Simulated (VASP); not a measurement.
TePtSe: equation of state with PBEsol

The system is TePtSe.

```
Pt Te Se
1.0
     3.90767    0.00000    0.00000
    -1.95383    3.38414    0.00000
     0.00000    0.00000    5.34241
Pt Te Se
1 1 1
Direct
  0.33333 0.66667 0.99249
  0.00000 0.00000 0.25261
  0.66667 0.33333 0.75490
```

The cell comes from a database or a generator and needn't be the stable form of this composition.

* Program: VASP 6.6.1
* Task: equation of state
* Functional: PBEsol
* Potentials or basis: VASP PAW PBE potentials, release 64 (Pt, Te, Se)
* Cutoff: 520 eV
* k mesh: 8 × 8 × 5
* Occupations: fermi-dirac, width 0.05 eV
* Spin: no spin polarisation
* Ladder: free
* Further INCAR settings: ALGO = Normal; EDIFF = 1e-07; NBANDS = 18

```json
{
  "Equilibrium volume": "23.03 Å³/atom",
  "Bulk modulus at fixed shape and positions": "115 GPa",
  "Pressure derivative of the bulk modulus": "5.0"
}
```

Energy against volume, from the lowest point:
```
volume (Å³/atom)  energy (meV/atom)
          22.137              13.48
          22.608               2.88
          23.079               0.00
          23.550               3.96
          24.021              13.97
          24.492              29.32
          24.962              49.40
```

All runs of the series together: 3.9 min on 1 thread of Intel(R) Xeon(R) Platinum 8488C (Sapphire Rapids) (shared host).

Caveat: the cell was scaled at fixed shape and fractional positions, which overstates the stiffness of a crystal with free parameters, most of all of layers and chains; the PAW data sets were made with another functional, which shifts forces and pressure a little. The run has no spin-orbit coupling, so splittings on Pt, Te are missing.
